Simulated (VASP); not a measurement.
## MnI2: work function with PBE

The system is MnI2, a slab with vacuum.

```xyz
6
Lattice="4.1600 0.0000 0.0000 -2.0800 3.6027 0.0000 0.0000 0.0000 25.2300" Properties=species:S:1:pos:R:3 pbc="T T T"
I     2.0800    1.2009    7.5000
I     0.0000    2.4018   10.9100
I     2.0800    1.2009   14.3200
I     0.0000    2.4018   17.7300
Mn    0.0000    0.0000    9.2050
Mn    0.0000    0.0000   16.0250
```

```yaml
Program: VASP 6.6.1
Task: work function
Functional: PBE
Potentials_or_basis: VASP PAW PBE potentials, release 64 (I, Mn_pv)
Cutoff: 520 eV
k_mesh: 7 × 7 × 1
Occupations: fermi-dirac, width 0.05 eV
Spin: collinear spin, ferromagnetic start
Starting_moments: "[0.0, 0.0, 0.0, 0.0, 4.0, 4.0] μB"
Dipole_correction: yes
Further_INCAR_settings: ALGO = Normal; EDIFF = 1e-06; EFIELD = 0.3
```

```yaml
Largest_force: 0.425 eV/Å
Band_gap_on_the_k_mesh: 0.80 eV, indirect (least direct gap 1.01 eV)
Net_moment: 10.00 μB per cell
Site_moments: I +0.10, +0.09; Mn +4.39 μB
Valence_electrons_inside_the_program's_atomic_spheres: I 4.30, 4.31; Mn 11.24
```

Forces in eV/Å, atoms in the order of the input:
```
I    0.000  0.000  0.300
I    0.000  0.000 -0.332
I    0.000  0.000  0.425
I    0.000  0.000 -0.202
Mn   0.000  0.000 -0.111
Mn   0.000  0.000 -0.080
```

Levels at points of the mesh, in eV from the valence-band top:
Spin up:
```
           k point  band 29  band 30  band 31  band 32  band 33  band 34  band 35  band 36
(0.00, 0.00, 0.00)    -0.43    -0.43     0.00     0.00     2.61     3.36     3.75     4.14
```
Spin down:
| k point | band 18 | band 19 | band 20 | band 21 | band 22 | band 23 | band 24 | band 25 | band 26 | band 27 |
| --- | --- | --- | --- | --- | --- | --- | --- | --- | --- | --- |
| (0.00, 0.00, 0.00) | -1.19 | -1.16 | -1.16 | -0.72 | -0.72 | 1.06 | 1.06 | 1.16 | 1.49 | 1.49 |

Wall time 14 min on 1 thread of Intel(R) Xeon(R) 6975P-C (Granite Rapids), on a shared host, peak memory 0.72 GiB.

Caveat: spin-orbit coupling is left out, which moves the levels of the heavy elements; the cell's inner coordinates are idealised or old, which leaves forces on the atoms. As with any semilocal functional, this PBE gap is likely too small.
